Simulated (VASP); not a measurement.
# K3Na (Pm-3m) in VASP: a series of runs

K3Na is run at these levels: PBEsol; tasks: single point.

Everything below comes from runs of VASP 6.6.1. Logs are shortened: lines on timing, memory, paths and dates and some standing lists are left out, and cuts for length are marked.

### Step 1. The cell of the first run

It takes space group Pm-3m (No. 221, cubic). Conventional cell: a = 6.535 Å, b = 6.535 Å, c = 6.535 Å, α = 90.00°, β = 90.00°, γ = 90.00°.

### Step 2. Single point, PBEsol

Contents of INCAR:

```
SYSTEM = K3Na
  PREC = Accurate
  ENCUT = 520
  EDIFF = 1E-6
  ISMEAR = 1
  SIGMA = 0.1
  LREAL = .False.
  LASPH = .True.
  NELM = 100
  ALGO = Normal
  ISIF = 2
  LWAVE = .False.
  LCHARG = .False.
  GGA = PS
  NBANDS = 25
```

Contents of KPOINTS:

```
regular mesh
0
Gamma
  4 4 4
  0 0 0
```

Contents of POSCAR:

```
K3Na
1.0
    6.5348303980      0.0000000000      0.0000000000
    0.0000000000      6.5348303980      0.0000000000
    0.0000000000      0.0000000000      6.5348303980
K Na
3 1
Direct
    0.0000000000      0.5000000000      0.5000000000
    0.5000000000      0.0000000000      0.5000000000
    0.5000000000      0.5000000000      0.0000000000
    0.0000000000      0.0000000000      0.0000000000
```

Potentials or basis: VASP PAW PBE potentials, release 64 (K_sv, Na_pv).

Started as:

```sh
cat potpaw_PBE.64/K_sv/POTCAR potpaw_PBE.64/Na_pv/POTCAR > POTCAR
mpirun -np 1 vasp_std > vasp.out
```

OUTCAR:

```text
SYSTEM = K3Na
   PREC = Accurate
   ENCUT = 520
   EDIFF = 1E-6
   ISMEAR = 1
   LREAL = .False.
   LASPH = .True.
   NELM = 100
   ISIF = 2
   GGA = PS

 ion  position               nearest neighbor table
   1  0.000  0.500  0.500-
   2  0.500  0.000  0.500-
   3  0.500  0.500  0.000-
   4  0.000  0.000  0.000-

  LATTYP: Found a simple cubic cell.
 ALAT       =     6.5348303980

  Lattice vectors:

 A1 = (   6.5348303980,   0.0000000000,   0.0000000000)
 A2 = (   0.0000000000,   6.5348303980,   0.0000000000)
 A3 = (   0.0000000000,   0.0000000000,   6.5348303980)

Analysis of symmetry for initial positions (statically):
=====================================================================
 Subroutine PRICEL returns:
 Original cell was already a primitive cell.

 Routine SETGRP: Setting up the symmetry group for a
 simple cubic supercell.

 Subroutine GETGRP returns: Found 48 space group operations
 (whereof 48 operations were pure point group operations)
 out of a pool of 48 trial point group operations.

The static configuration has the point symmetry O_h .

Analysis of symmetry for dynamics (positions and initial velocities):
=====================================================================
 Subroutine PRICEL returns:
 Original cell was already a primitive cell.

 Routine SETGRP: Setting up the symmetry group for a
 simple cubic supercell.

 Subroutine GETGRP returns: Found 48 space group operations
 (whereof 48 operations were pure point group operations)
 out of a pool of 48 trial point group operations.

The dynamic configuration has the point symmetry O_h .

 Subroutine INISYM returns: Found 48 space group operations
 (whereof 48 operations are pure point group operations),
 and found     1 'primitive' translations

----------------------------------------------------------------------------------------

                                     Primitive cell

  volume of cell :     279.0635

  direct lattice vectors                    reciprocal lattice vectors
     6.534830398  0.000000000  0.000000000     0.153026160  0.000000000  0.000000000
     0.000000000  6.534830398  0.000000000     0.000000000  0.153026160  0.000000000
[... 68 lines left out ...]
   ISPIN  =      1    spin polarized calculation?
   LNONCOLLINEAR =      F non collinear calculations
   LSORBIT =      F    spin-orbit coupling
   LASPH  =      T    aspherical Exc in radial PAW
   ENCUT  =  520.0 eV  38.22 Ry    6.18 a.u.  12.15 12.15 12.15*2*pi/ulx,y,z
   NELM   =    100;   NELMIN=  2; NELMDL= -5     # of ELM steps
   EDIFF  = 0.1E-05   stopping-criterion for ELM
   LREAL  =      F    real-space projection
   EDIFFG = 0.1E-04   stopping-criterion for IOM
   NSW    =      0    number of steps for IOM
   IBRION =     -1    ionic relax: 0-MD 1-quasi-New 2-CG
   NFREE  =      0    steps in history (QN), initial steepest desc. (CG)
   ISIF   =      2    stress and relaxation
   ISYM   =      2    0-nonsym 1-usesym 2-fastsym
   POTIM  = 0.5000    time-step for ionic-motion
   TEBEG  =    0.0;   TEEND  =   0.0 temperature during run
   PSTRESS=    0.0 pullay stress
   NELECT =      34.0000    total number of electrons
   NUPDOWN=      -1.0000    fix difference up-down
   EMIN   =  10.00;   EMAX   =-10.00  energy-range for DOS
   EFERMI =   0.00;   METHOD = LEGACY
   ISMEAR =     1;   SIGMA  =   0.10  broadening in eV -4-tet -1-fermi 0-gaus
   EFERMI_NEDOS =   21; number of points for ismear=-14 and -15
   IALGO  =     38    algorithm
   IMIX   =      4    mixing-type and parameters
     AMIX     =   0.40;   BMIX     =  1.00
     AMIX_MAG =   1.60;   BMIX_MAG =  1.00
  volume/ion in A,a.u.               =      69.77       470.80
  Fermi-wavevector in a.u.,A,eV,Ry     =   0.811584  1.533671  8.961730  0.658669
  Thomas-Fermi vector in A             =   1.920970
   LORBIT       =      0    0 simple, 1 ext, 2 COOP (PROOUT), +10 PAW based schemes
   GGA     = PS    functional components
   LHFCALC =     F    Hartree Fock is set to
   AEXX    =    0.0000 exact exchange contribution
   IVDW    =     0    specifies the selected vdW correction
   LEPSILON=     F    determine dielectric tensor
   LRPA    =     F    only Hartree local field effects (RPA)
 non-spin polarized calculation
 Methfessel and Paxton  Order N= 1 SIGMA  =   0.10
  energy-cutoff  :      520.00
  volume of cell :      279.06
 maximum number of plane-waves:      7568
 NGX is ok and might be reduce to    50
   NGX = 25   NGY = 25   NGZ = 25

 number of electron      34.0000010 magnetization

 Free energy of the ion-electron system (eV)
  ---------------------------------------------------
  ext. energy  EPLUGINS =         0.00000000
  ---------------------------------------------------
  free energy    TOTEN  =        -4.62952987 eV

  energy without entropy =       -4.62730761  energy(sigma->0) =       -4.62878911

 E-fermi :  -0.3068     XC(G=0):  -5.6345

 val. band max:       -0.3128517507   @ k =   0.5000   0.5000   0.2500
 cond. band min:      -0.1917521981   @ k =   0.2500   0.2500   0.2500
 fundamental gap:      0.1210995526
 Fermi energy:        -0.3068006190

 k-point     1 :       0.0000    0.0000    0.0000
  band No.  band energies     occupation
      1     -32.2785      2.00000
      2     -32.2737      2.00000
      3     -32.2737      2.00000
      4     -25.4425      2.00000
      5     -25.4425      2.00000
      6     -25.4425      2.00000
[... 269 lines left out ...]
     24       3.8527      0.00000
     25       3.8580      0.00000

------------------------ aborting loop because EDIFF is reached ----------------------------------------

  FORCE on cell =-STRESS in cart. coord.  units (eV):
  Direction    XX          YY          ZZ          XY          YZ          ZX
  --------------------------------------------------------------------------------------
  -------------------------------------------------------------------------------------
  Total       -0.7621455     -0.7621455     -0.7621455      0.0000000      0.0000000     -0.0000000
  in kB       -4.3756795     -4.3756795     -4.3756795      0.0000000      0.0000000     -0.0000000
  external PRESSURE =      -4.3756795 kB  Pullay stress =       0.0000000 kB

 VOLUME and BASIS-vectors are now :
 -----------------------------------------------------------------------------
  energy-cutoff  :      520.00
  volume of cell :      279.06
      direct lattice vectors                 reciprocal lattice vectors
     6.534830398  0.000000000  0.000000000     0.153026160  0.000000000  0.000000000
     0.000000000  6.534830398  0.000000000     0.000000000  0.153026160  0.000000000
     0.000000000  0.000000000  6.534830398     0.000000000  0.000000000  0.153026160

 POSITION                                       TOTAL-FORCE (eV/Angst)
 -----------------------------------------------------------------------------------
      0.00000      3.26742      3.26742         0.000000      0.000000      0.000000
      3.26742      0.00000      3.26742         0.000000      0.000000      0.000000
      3.26742      3.26742      0.00000         0.000000      0.000000      0.000000
      0.00000      0.00000      0.00000         0.000000      0.000000      0.000000
 -----------------------------------------------------------------------------------
    total drift:                                0.000000     -0.000000      0.000000

  FREE ENERGIE OF THE ION-ELECTRON SYSTEM (eV)
  ---------------------------------------------------
  free  energy   TOTEN  =        -4.6295298663 eV

  energy  without entropy=       -4.6273076115  energy(sigma->0) =       -4.62878911
```

OSZICAR:

```text
N       E                     dE             d eps       ncg     rms          rms(c)
DAV:   1     0.241524171965E+03    0.24152E+03   -0.14949E+04   572   0.109E+03
DAV:   2     0.162104664478E+02   -0.22531E+03   -0.21927E+03   524   0.317E+02
DAV:   3    -0.344681777226E+01   -0.19657E+02   -0.19146E+02   791   0.766E+01
DAV:   4    -0.457282682244E+01   -0.11260E+01   -0.11106E+01   710   0.154E+01
DAV:   5    -0.463844547120E+01   -0.65619E-01   -0.65589E-01   839   0.291E+00    0.329E+00
DAV:   6    -0.463149790938E+01    0.69476E-02   -0.22503E-02   693   0.917E-01    0.213E+00
DAV:   7    -0.462937441520E+01    0.21235E-02   -0.27209E-02   750   0.863E-01    0.194E-01
DAV:   8    -0.462949583118E+01   -0.12142E-03   -0.38652E-03   694   0.453E-01    0.713E-02
DAV:   9    -0.462952333535E+01   -0.27504E-04   -0.14602E-04   816   0.680E-02    0.401E-02
DAV:  10    -0.462953054302E+01   -0.72077E-05   -0.24802E-05   637   0.291E-02    0.602E-03
DAV:  11    -0.462952986631E+01    0.67671E-06   -0.31371E-06   693   0.130E-02
   1 F= -.46295299E+01 E0= -.46287891E+01  d E =-.222225E-02
```

stdout:

```text
POSCAR found type information on POSCAR K Na
 POSCAR found :  2 types and       4 ions
 scaLAPACK will be used
 -----------------------------------------------------------------------------
|                                                                             |
|                                                                             |
|     You enforced a specific xc type in the INCAR file but a different       |
|     I HOPE YOU KNOW WHAT YOU ARE DOING!                                     |
|                                                                             |
 -----------------------------------------------------------------------------

 LDA part: xc-table for (Slater+PW92), standard interpolation
 POSCAR, INCAR and KPOINTS ok, starting setup
 FFT: planning ... GRIDC
 FFT: planning ... GRID_SOFT
 FFT: planning ... GRID
 WAVECAR not read
 entering main loop
```

Run time: 79 s. Hardware: 1 thread of Intel Xeon Platinum 8259CL at 2.50GHz (Skylake/Cascade Lake), shared host; peak memory 0.34 GiB.

Results:

| Item | Value |
| --- | --- |
| Free energy | -4.6295 eV |
| Pressure | -0.4 GPa |
| Band gap on the k mesh | zero (bands 17 and 18 overlap by 0.99 eV) |

Caveat: the PAW data sets were made with another functional, which shifts forces and pressure a little.

### Step 3. Single point, PBEsol

This run uses another cell than the first one, of 72.35 Å³/atom.

Contents of INCAR:

```
PREC = Accurate
ENCUT = 520
EDIFF = 1E-7
ISMEAR = 1
SIGMA = 0.1
LREAL = False
LASPH = True
NELM = 80
ALGO = Normal
ISIF = 2
LWAVE = False
LCHARG = False
GGA = PS
NBANDS = 25
```

Contents of KPOINTS:

```
Automatic mesh
0
Gamma
  4 4 4
```

Contents of POSCAR:

```
K3Na
1.0
    6.6145313066      0.0000000000      0.0000000000
    0.0000000000      6.6145313066      0.0000000000
    0.0000000000      0.0000000000      6.6145313066
K Na
3 1
Direct
    0.0000000000      0.5000000000      0.5000000000
    0.5000000000      0.0000000000      0.5000000000
    0.5000000000      0.5000000000      0.0000000000
    0.0000000000      0.0000000000      0.0000000000
```

Potentials or basis: VASP PAW PBE potentials, release 64 (K_sv, Na_pv).

Started as:

```sh
cat potpaw_PBE.64/K_sv/POTCAR potpaw_PBE.64/Na_pv/POTCAR > POTCAR
mpirun -np 1 vasp_std > vasp.out
```

It took 1.7 min on 1 thread of Intel Xeon Platinum 8259CL at 2.50GHz (Skylake/Cascade Lake), shared host; peak memory 0.33 GiB.

Results (log left out):

- Free energy: -4.5993 eV
- Pressure: -0.5 GPa
- Band gap on the k mesh: zero (bands 17 and 18 overlap by 0.99 eV)

Levels at points of the mesh, in eV from the Fermi level:
| k point | band 15 | band 16 | band 17 | band 18 | band 19 | band 20 |
| --- | --- | --- | --- | --- | --- | --- |
| (0.00, 0.00, 0.00) | -15.51 | -2.15 | 0.70 | 1.33 | 1.33 | 1.36 |
| (0.50, 0.00, 0.00) | -15.52 | -1.27 | -1.16 | 1.42 | 1.64 | 1.64 |
| (0.50, 0.50, 0.00) | -15.51 | -0.56 | -0.29 | -0.29 | -0.22 | 1.98 |
| (0.50, 0.50, 0.50) | -15.51 | -0.11 | 0.56 | 0.56 | 0.56 | 0.57 |

Caveat: the PAW data sets were made with another functional, which shifts forces and pressure a little.

The gap in the log of VASP goes by the Fermi energy; the results here count the filled bands.